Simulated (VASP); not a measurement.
# A few sheets of TaSe2 in VASP, part 2 of 3

Wanted: how a few sheets of TaSe2 relaxes, and what it costs to take an electron out.

VASP 6.6.1; PBEsol; plane waves and PAW (Se, Ta).

So far. Step 2 (Relaxing the slab): The run ended after 3 ionic steps, 0.097 eV below its first step, once the forces on the free atoms met EDIFFG = -0.03.

## 3. Vacuum level and density of states

A static run writes the electrostatic potential without exchange and correlation (LVHAR), which is flat in the vacuum and gives the level to count from. The dipole correction cancels the field that unlike faces would set up across the vacuum.

INCAR reads:

```
SYSTEM = TaSe2
PREC = Normal
ENCUT = 300
EDIFF = 1E-06
NELM = 120
ISMEAR = 0
SIGMA = 0.05
LREAL = .FALSE.
ALGO = Fast
GGA = PS
NBANDS = 33
LORBIT = 11
LWAVE = .TRUE.
LCHARG = .TRUE.
IDIPOL = 3
LDIPOL = .TRUE.
DIPOL = 0.5 0.5 0.5
LVHAR = .TRUE.
LVACPOTAV = .TRUE.
LELF = .TRUE.
NEDOS = 1500
```

POSCAR reads:

```
TaSe2
1.0
    3.4370000000      0.0000000000      0.0000000000
   -1.7185000000      2.9765293130      0.0000000000
    0.0000000000      0.0000000000     24.6050000000
Se Ta
4 2
Direct
    0.0000000000      0.0000000000      0.6975191052
    0.6666666670      0.3333333330      0.5626947233
    0.3333333330      0.6666666670      0.4373052767
    0.0000000000      0.0000000000      0.3024808948
    0.3333333330      0.6666666670      0.6301130861
    0.6666666670      0.3333333330      0.3698869139
```

KPOINTS reads:

```
Automatic mesh
0
Gamma
9 9 1
0 0 0
```

KPOINTS_OPT reads:

```
Line mode
14
Line-mode
Reciprocal
  0.00000000   0.00000000   0.00000000 GAMMA
  0.50000000   0.00000000   0.00000000 M

  0.50000000   0.00000000   0.00000000 M
  0.33333333   0.33333333   0.00000000 K

  0.33333333   0.33333333   0.00000000 K
  0.00000000   0.00000000   0.00000000 GAMMA
```

Potentials, in the order of the species: Se and Ta (PBE family, release 64).

Started as:

```
$ mpirun -np 2 vasp_std
```

The program printed:

```text
[banner, memory and clock lines left out]
running    2 mpi-ranks, on    1 nodes
 distrk:  each k-point on    2 cores,    1 groups
 distr:  one band on    1 cores,    2 groups

 POSCAR found type information on POSCAR SeTa
 POSCAR found :  2 types and       6 ions
 [... a notice as in an earlier step ...]

 LDA part: xc-table for (Slater+PW92), standard interpolation
|                                                                             |
|           W    W    AA    RRRRR   N    N  II  N    N   GGGG   !!!           |
|           W    W   A  A   R    R  NN   N  II  NN   N  G    G  !!!           |
|           W    W  A    A  R    R  N N  N  II  N N  N  G       !!!           |
|           W WW W  AAAAAA  RRRRR   N  N N  II  N  N N  G  GGG   !            |
|           WW  WW  A    A  R   R   N   NN  II  N   NN  G    G                |
|           W    W  A    A  R    R  N    N  II  N    N   GGGG   !!!           |
|                                                                             |
|     The number of bands has been changed from the values supplied in        |
|     The orbitals not found in the WAVECAR file will be initialized with     |
|     random numbers, which is usually adequate. For correlated               |
|     calculations, however, you should redo the groundstate calculation.     |
|     I found NBANDS = 33. Now, NBANDS = 34.                                  |
|                                                                             |

 POSCAR, INCAR and KPOINTS ok, starting setup
 FFT: planning ... GRIDC
 FFT: planning ... GRID_SOFT
 FFT: planning ... GRID
 WAVECAR not read
 entering main loop
       N       E                     dE             d eps       ncg     rms          rms(c)
DAV:   1     0.137476499993E+03    0.13748E+03   -0.90540E+03   816   0.511E+02
DAV:   2    -0.321254053140E+02   -0.16960E+03   -0.15965E+03  1106   0.132E+02
DAV:   3    -0.474007740292E+02   -0.15275E+02   -0.14965E+02  1076   0.422E+01
DAV:   4    -0.477204716898E+02   -0.31970E+00   -0.31909E+00  1030   0.688E+00
DAV:   5    -0.477263561247E+02   -0.58844E-02   -0.58831E-02  1062   0.879E-01    0.234E+01
RMM:   6    -0.457538937540E+02    0.19725E+01   -0.31337E+00   880   0.496E+00    0.111E+01
RMM:   7    -0.453824625118E+02    0.37143E+00   -0.10233E+00   892   0.293E+00    0.319E+00
RMM:   8    -0.453412792068E+02    0.41183E-01   -0.24872E-01   979   0.163E+00    0.562E-01
RMM:   9    -0.453324813517E+02    0.87979E-02   -0.29133E-02   969   0.651E-01    0.260E-01
RMM:  10    -0.453318876621E+02    0.59369E-03   -0.60647E-03  1049   0.271E-01    0.113E-01
RMM:  11    -0.453318360762E+02    0.51586E-04   -0.14957E-03  1043   0.130E-01    0.683E-02
RMM:  12    -0.453317556659E+02    0.80410E-04   -0.36590E-04  1041   0.618E-02    0.213E-02
RMM:  13    -0.453318799607E+02   -0.12429E-03   -0.10344E-04  1080   0.322E-02    0.154E-02
RMM:  14    -0.453319572968E+02   -0.77336E-04   -0.65210E-05  1052   0.228E-02    0.115E-02
RMM:  15    -0.453319992998E+02   -0.42003E-04   -0.12323E-05  1053   0.105E-02    0.464E-03
RMM:  16    -0.453320238820E+02   -0.24582E-04   -0.13152E-05  1061   0.926E-03    0.438E-03
RMM:  17    -0.453320537211E+02   -0.29839E-04   -0.45275E-06   966   0.606E-03    0.282E-03
RMM:  18    -0.453321000960E+02   -0.46375E-04   -0.16587E-06   869   0.342E-03    0.175E-03
RMM:  19    -0.453321242964E+02   -0.24200E-04   -0.12169E-06   865   0.253E-03    0.203E-03
RMM:  20    -0.453321374578E+02   -0.13161E-04   -0.64677E-07   826   0.171E-03    0.637E-04
RMM:  21    -0.453321392886E+02   -0.18308E-05   -0.11152E-07   630   0.886E-04    0.337E-04
RMM:  22    -0.453321397984E+02   -0.50976E-06   -0.34200E-08   558   0.715E-04
|                                                                             |
|           W    W    AA    RRRRR   N    N  II  N    N   GGGG   !!!           |
|           W    W   A  A   R    R  NN   N  II  NN   N  G    G  !!!           |
|           W    W  A    A  R    R  N N  N  II  N N  N  G       !!!           |
|           W WW W  AAAAAA  RRRRR   N  N N  II  N  N N  G  GGG   !            |
|           WW  WW  A    A  R   R   N   NN  II  N   NN  G    G                |
|           W    W  A    A  R    R  N    N  II  N    N   GGGG   !!!           |
|                                                                             |
|     Did not find any points to average over, which means that no vacuum     |
|     field-free region was found. Please increase the size of  your cell     |
|     in the dimension of the dipole correction to obtain accurate            |
|     workfunction values.                                                    |
|                                                                             |

   1 F= -.45332140E+02 E0= -.45328985E+02  d E =-.630935E-02
 Start KPOINTS_OPT (optional k-point list driver)
k-point batch [1-12\42]
       N       E                     dE             ncg
DAV:   1    -0.398696681821E+02   -0.37647E+04      824
DAV:   2    -0.198314862077E+04   -0.19433E+04     1102
DAV:   3    -0.216572628964E+04   -0.18258E+03     1022
DAV:   4    -0.216953771801E+04   -0.38114E+01     1044
DAV:   5    -0.216962849948E+04   -0.90781E-01     1110
DAV:   6    -0.216963129094E+04   -0.27915E-02     1052
DAV:   7    -0.216963145252E+04   -0.16158E-03     1190
DAV:   8    -0.216963145495E+04   -0.24296E-05      906
DAV:   9    -0.216963145503E+04   -0.78168E-07      644
[...]
k-point batch [37-42\42]
       N       E                     dE             ncg
DAV:   1     0.410423223510E+04   -0.49536E+03      408
DAV:   2     0.311549069244E+04   -0.98874E+03      552
DAV:   3     0.301872034588E+04   -0.96770E+02      512
DAV:   4     0.301656162115E+04   -0.21587E+01      520
DAV:   5     0.301650294127E+04   -0.58680E-01      532
DAV:   6     0.301650071861E+04   -0.22227E-02      540
DAV:   7     0.301650059986E+04   -0.11875E-03      596
DAV:   8     0.301650059821E+04   -0.16503E-05      450
DAV:   9     0.301650059812E+04   -0.94773E-07      324
 writing wavefunctions
```

Run time: 40 s. Hardware: 2 MPI ranks of Intel Xeon 6975P-C (Granite Rapids), shared host; peak memory 0.34 GiB; 78 s of CPU time.

Parts of OUTCAR (step 3):

```text
The static configuration has the point symmetry D_3d.

 Found     12 irreducible k-points:

   k-points           NKPTS =     12   k-points in BZ     NKDIM =     12   number of bands    NBANDS=     34

   NELECT =      34.0000    total number of electrons

 dipolmoment           0.000000      0.000000      0.000000 electrons x Angstroem

 E-fermi :   0.0887

 k-point     1 :       0.0000    0.0000    0.0000
  band No.  band energies     occupation
    ...
      9      -2.8795      2.00000
     10      -2.8593      2.00000
     11      -2.8593      2.00000
     12      -1.7228      2.00000
     13       0.0837      1.11385
     14       0.1802      0.00970
     15       0.1802      0.00970
     16       0.2669      0.00000
     17       0.2669      0.00000
     18       0.3881      0.00000
    ...

 k-point     2 :       0.1111   -0.0000    0.0000
  band No.  band energies     occupation
    ...
     13      -1.3555      2.00000
     14      -1.2298      2.00000
     15      -0.6333      2.00000
     16      -0.5657      2.00000
     17       0.0906      0.95710
     18       0.3143      0.00000
     19       0.9506      0.00000
     20       1.1681      0.00000
     21       1.2308      0.00000
     22       1.3359      0.00000
    ...

  Total       -0.8329769     -0.8329769      0.0126488      0.0000000     -0.0000000      0.0000000
  in kB       -5.3018871     -5.3018871      0.0805092      0.0000000     -0.0000000      0.0000000
  external PRESSURE =      -3.5077550 kB  Pullay stress =       0.0000000 kB

 POSITION                                       TOTAL-FORCE (eV/Angst)
 -----------------------------------------------------------------------------------
      0.00000      0.00000     17.16246         0.000000      0.000000      0.011586
      1.71850      0.99218     13.84510        -0.000000      0.000000      0.020092
     -0.00000      1.98435     10.75990         0.000000      0.000000     -0.020092
      0.00000      0.00000      7.44254        -0.000000     -0.000000     -0.011586
     -0.00000      1.98435     15.50393        -0.000000      0.000000     -0.013407
      1.71850      0.99218      9.10107        -0.000000      0.000000      0.013407
 -----------------------------------------------------------------------------------
    total drift:                               -0.000000     -0.000000      0.000000

  FREE ENERGIE OF THE ION-ELECTRON SYSTEM (eV)
  ---------------------------------------------------
  free  energy   TOTEN  =       -45.3321397984 eV

  energy  without entropy=      -45.3258304483  energy(sigma->0) =      -45.32898512

 vacuum level on the upper side and lower side of the slab         4.908         4.908

 total charge
# of ion       s       p       d       tot
------------------------------------------
    1        1.474   2.354   0.056   3.884
    2        1.475   2.346   0.058   3.879
    3        1.475   2.346   0.058   3.879
    4        1.474   2.354   0.056   3.884
    5        0.550   0.754   3.305   4.609
    6        0.550   0.754   3.305   4.609
--------------------------------------------------
tot          6.997  10.909   6.837  24.743

[... 6 parts as in an earlier step ...]

[... 6 further parts left out ...]
```

The DOS at the Fermi level is high for the number of transition-metal atoms. It is one value on this mesh and may be a narrow spike; if it stands, a magnetic instability is possible, which a run without spin can't show.

Numbers from this step:

| Property | Result |
| --- | --- |
| electronic cycles | 22 |
| Fermi energy | 0.0887 eV |
| DOS at the Fermi level | 5.859 states/eV/cell |
| vacuum levels | 4.908, 4.908 eV |
| work functions of the upper and lower face | 4.819, 4.819 eV |

The electronic bands at the labelled points (eV, zero at the Fermi level; # counts the bands kept):

```csv
point,#9,#10,#11,#12,#13,#14,#15,#16
Γ,-0.01,0.09,0.09,0.18,0.18,0.30,0.30,0.31
0.46 of the way,-1.98,-1.65,-1.34,-1.26,-0.47,-0.30,1.26,1.68
M,-2.59,-2.51,-1.40,-1.25,-1.20,-1.01,2.43,2.43
0.46 of the way,-3.10,-2.95,-2.74,-2.44,-0.03,0.19,2.18,2.26
K,-3.27,-3.26,-3.00,-3.00,1.30,1.52,1.52,1.59
0.54 of the way,-2.62,-2.44,-1.63,-1.60,0.18,0.34,0.80,1.11
Γ,-0.01,0.09,0.09,0.18,0.18,0.30,0.30,0.31
```

Of the projections kept (Se, Ta), the largest for each band there; the rest of the weight can lie on other orbitals:

```csv
point,#9,#10,#11,#12,#13,#14,#15,#16
Γ,Ta 0.84,Se 0.94,Se 0.94,Se 0.94,Se 0.94,Ta 0.93,Ta 0.93,Ta 0.93
M,Se 0.75,Se 0.79,Se 0.85,Se 0.84,Ta 0.79,Ta 0.80,Ta 1.00,Ta 0.99
K,Se 0.59,Se 0.59,Se 0.65,Se 0.65,Ta 0.79,Ta 0.83,Ta 0.83,Ta 0.91
Γ,Ta 0.84,Se 0.94,Se 0.94,Se 0.94,Se 0.94,Ta 0.93,Ta 0.93,Ta 0.93
```

The density of states has structure finer than the step of the table below, so its rows give means over 1 eV, whole bins alone (the curve runs from -12.0 to 7.99 eV). Peaks (eV: height): total -4.9: 10.1, -4.7: 10.9, -3.0: 10.6, -2.5: 13.0; Se p -4.7: 3.82, -3.0: 4.12, -2.5: 5.38, -2.2: 3.71; Se d 6.0: 0.708, 7.5: 0.591, 7.6: 0.563, 7.8: 0.690; Ta s -5.7: 1.03, -5.2: 0.938, 6.0: 1.19, 6.2: 0.902; Ta p -4.7: 0.965, -2.5: 0.975, 6.6: 0.835, 7.6: 0.828.

The density of states by energy, zero at the Fermi level; means over each step; values in states/eV/cell:

```csv
energy (eV),total,Se p,Se d,Ta s,Ta p,Ta d
-7,2.9e-4,7.7e-5,0,4.8e-5,0,4.0e-5
-6,2.50,0.752,0.0144,0.397,0.0260,0.360
-5,4.47,1.50,0.0241,0.263,0.276,0.702
-4,4.79,1.68,0.0368,0.0938,0.234,1.22
-3,6.35,2.46,0.0592,0.0555,0.287,1.86
-2,4.11,1.81,0.0299,0.0467,0.316,0.590
-1,2.35,0.871,0.0310,0.0213,0.104,0.710
0,2.63,0.458,0.0541,0.0255,0.0343,1.52
1,2.95,0.628,0.0457,0.0110,0.0252,1.59
2,3.96,0.447,0.0448,0.0302,0.0104,2.84
3,3.68,0.282,0.111,0.0774,0.0195,2.48
4,4.37,0.751,0.231,0.139,0.0473,1.94
5,3.98,0.381,0.196,0.235,0.109,1.05
6,4.44,0.434,0.266,0.461,0.181,0.456
7,4.58,0.431,0.314,0.244,0.337,0.281
```

The planar average of the electrostatic potential oscillates, so the rows of the table below give means over windows of 1 Å about each position, cut where the curve ends. Its maxima inside the range that stand out by 2 % of the span (Å: eV): 8.3: -4.96, 9.9: -5.04, 12.3: 3.98, 14.7: -5.04, 16.3: -4.96. Its minima: 7.6: -9.39, 9.1: -8.06, 10.6: -9.41, 14.0: -9.41, 15.5: -8.06, 17.0: -9.39.

Zero at the Fermi level. The planar average of the electrostatic potential by height; means over each step:

```csv
height (Å),planar average of the electrostatic potential (eV)
0,4.82
1,4.82
2,4.82
3,4.82
4,4.82
5,4.78
6,3.92
7,-5.13
8,-7.32
9,-7.27
10,-6.71
11,-7.20
12,2.91
13,-0.445
14,-8.63
15,-6.44
16,-6.43
17,-8.60
18,-0.464
19,4.55
20,4.81
21,4.82
22,4.82
23,4.82
24,4.82
```

Density of states in the PAW spheres, an atom over height of the layer and energy from the Fermi level.

Ten even steps from '_' (0.00 states/eV) to '@' (1.32 states/eV), each cell a mean:
```
__==____==__
..%%....%%..
__--____--__
__--____--__
::--::::--::
::::::::::::
::..::::..::
****++++****
==##++++##==
==@@++++@@==
++##----##++
--**----**--
--==::::==--
==++----++==
::++----++::
..--::::--..
..--::::--..
__::....::__
____________
____________
____________
____________
```
Columns: height of the layer (Å) from 7.4 to 17.2 (not evenly spaced); rows upwards: energy from the Fermi level (eV) from -7.9 to 0.5.

Electrostatic potential energy in the ca plane at fractional y = 0.333, with atoms of Se and Ta within 0.2 Å of it. With pseudopotentials it is smooth inside the atoms' cores, unlike the true potential.

Values in eV, 5 rows by 16 columns, each cell a mean:
```
  5   5   5   5   5   5   4  -1 -15 -14   0   4   1 -22 -10  -1
  5   5   5   5   5   5   4  -1 -23 -22   0   4  -5 -28 -19   2
  5   5   5   5   5   5   4  -1 -16 -14   0   4   0 -24 -10  -1
  5   5   5   5   5   5   1  -3  -2  -2  -3   2   4   1  -3  -9
  5   5   5   5   5   5   1  -3  -2  -2  -3   2   4   1  -3  -9
```
Columns run along c (16.0 Å, from fractional 0.01 to 0.66 of the cell; values clipped at the 3rd and 97th percentile), rows up along a (3.4 Å). Atoms in or near the plane, at fractional coordinates: Se at (0.56, 0.67), Ta at (0.37, 0.67).

Valence density in the ca plane at fractional y = 0.333, with atoms of Se and Ta within 0.2 Å of it. It is the smooth field of the valence electrons, not physical close to the nuclei.

Ten even steps from '0' (-0.05 e/Å³) to '9' (0.81 e/Å³), each cell a mean:
```
00000000000000000123344444443321112468864322
00000000000000000112234544432211113798995322
00000000000000000011234454432111114980496321
00000000000000000011234444432111114893696321
00000000000000000112334444433211112599985322
00000000000000001123444333344421111245543333
00000000000000001235554322345542111122333334
00000000000000001235654322346542111112223334
00000000000000001134544323345432111123433333
```
Columns run along c (16.0 Å, from fractional 0.01 to 0.66 of the cell), rows up along a (3.4 Å). Atoms in or near the plane, at fractional coordinates: Se at (0.56, 0.67), Ta at (0.37, 0.67).

ELF in the ca plane at fractional y = 0.333, with atoms of Se and Ta within 0.2 Å of it. It is the smooth field of the valence electrons, not physical close to the nuclei.

Ten even steps from '0' (0.00) to '9' (0.91), each cell a mean:
```
00000000000000001345653101245542004899986422
00000000000000000012331000123320027998787532
00000000000000000001210000011110038996577632
00000000000000000011221000012210028997687532
00000000000000000124442100134432016999887422
00000000000000012467775211367765202578875212
00000000000000024788876433578887300123442112
00000000000000135788876534578887410012322112
00000000000000024677775322467876201356653212
```
Columns run along c (16.0 Å, from fractional 0.01 to 0.66 of the cell), rows up along a (3.4 Å). Atoms in or near the plane, at fractional coordinates: Se at (0.56, 0.67), Ta at (0.37, 0.67).

The map of layer states is cut here 0.5 eV above the Fermi level, so it leaves out the states above that.

The vacuum level lies 4.82 eV above the Fermi level at the upper face; both faces agree, as the slab has next to no dipole.

The program found no field-free point at its default tolerance, but its printed level agrees with the flat part of the planar average.

On this mesh the fine structure of the density of states is sampling noise, and high empty states may be cut by the number of bands.

(Continued in part 3 of 3.)

[Lines on the potential files, build, host, timing and source positions are cut from VASP's logs without a mark.]

[Logs are printed without paths, hosts, clocks, repeated set-up lines and the standing remarks that a program may print on its own settings, such as how far it seeks lower states.]

[Hosts, paths, dates, database ids (printed as entryN), source tags and the programs' standing remarks are cut or masked in the printed files.]

[In band tables of VASP the shares of atoms and orbitals are scaled to a sum of 1 inside the atoms' spheres.]

[Runs that stopped without an error message from VASP are left out.]
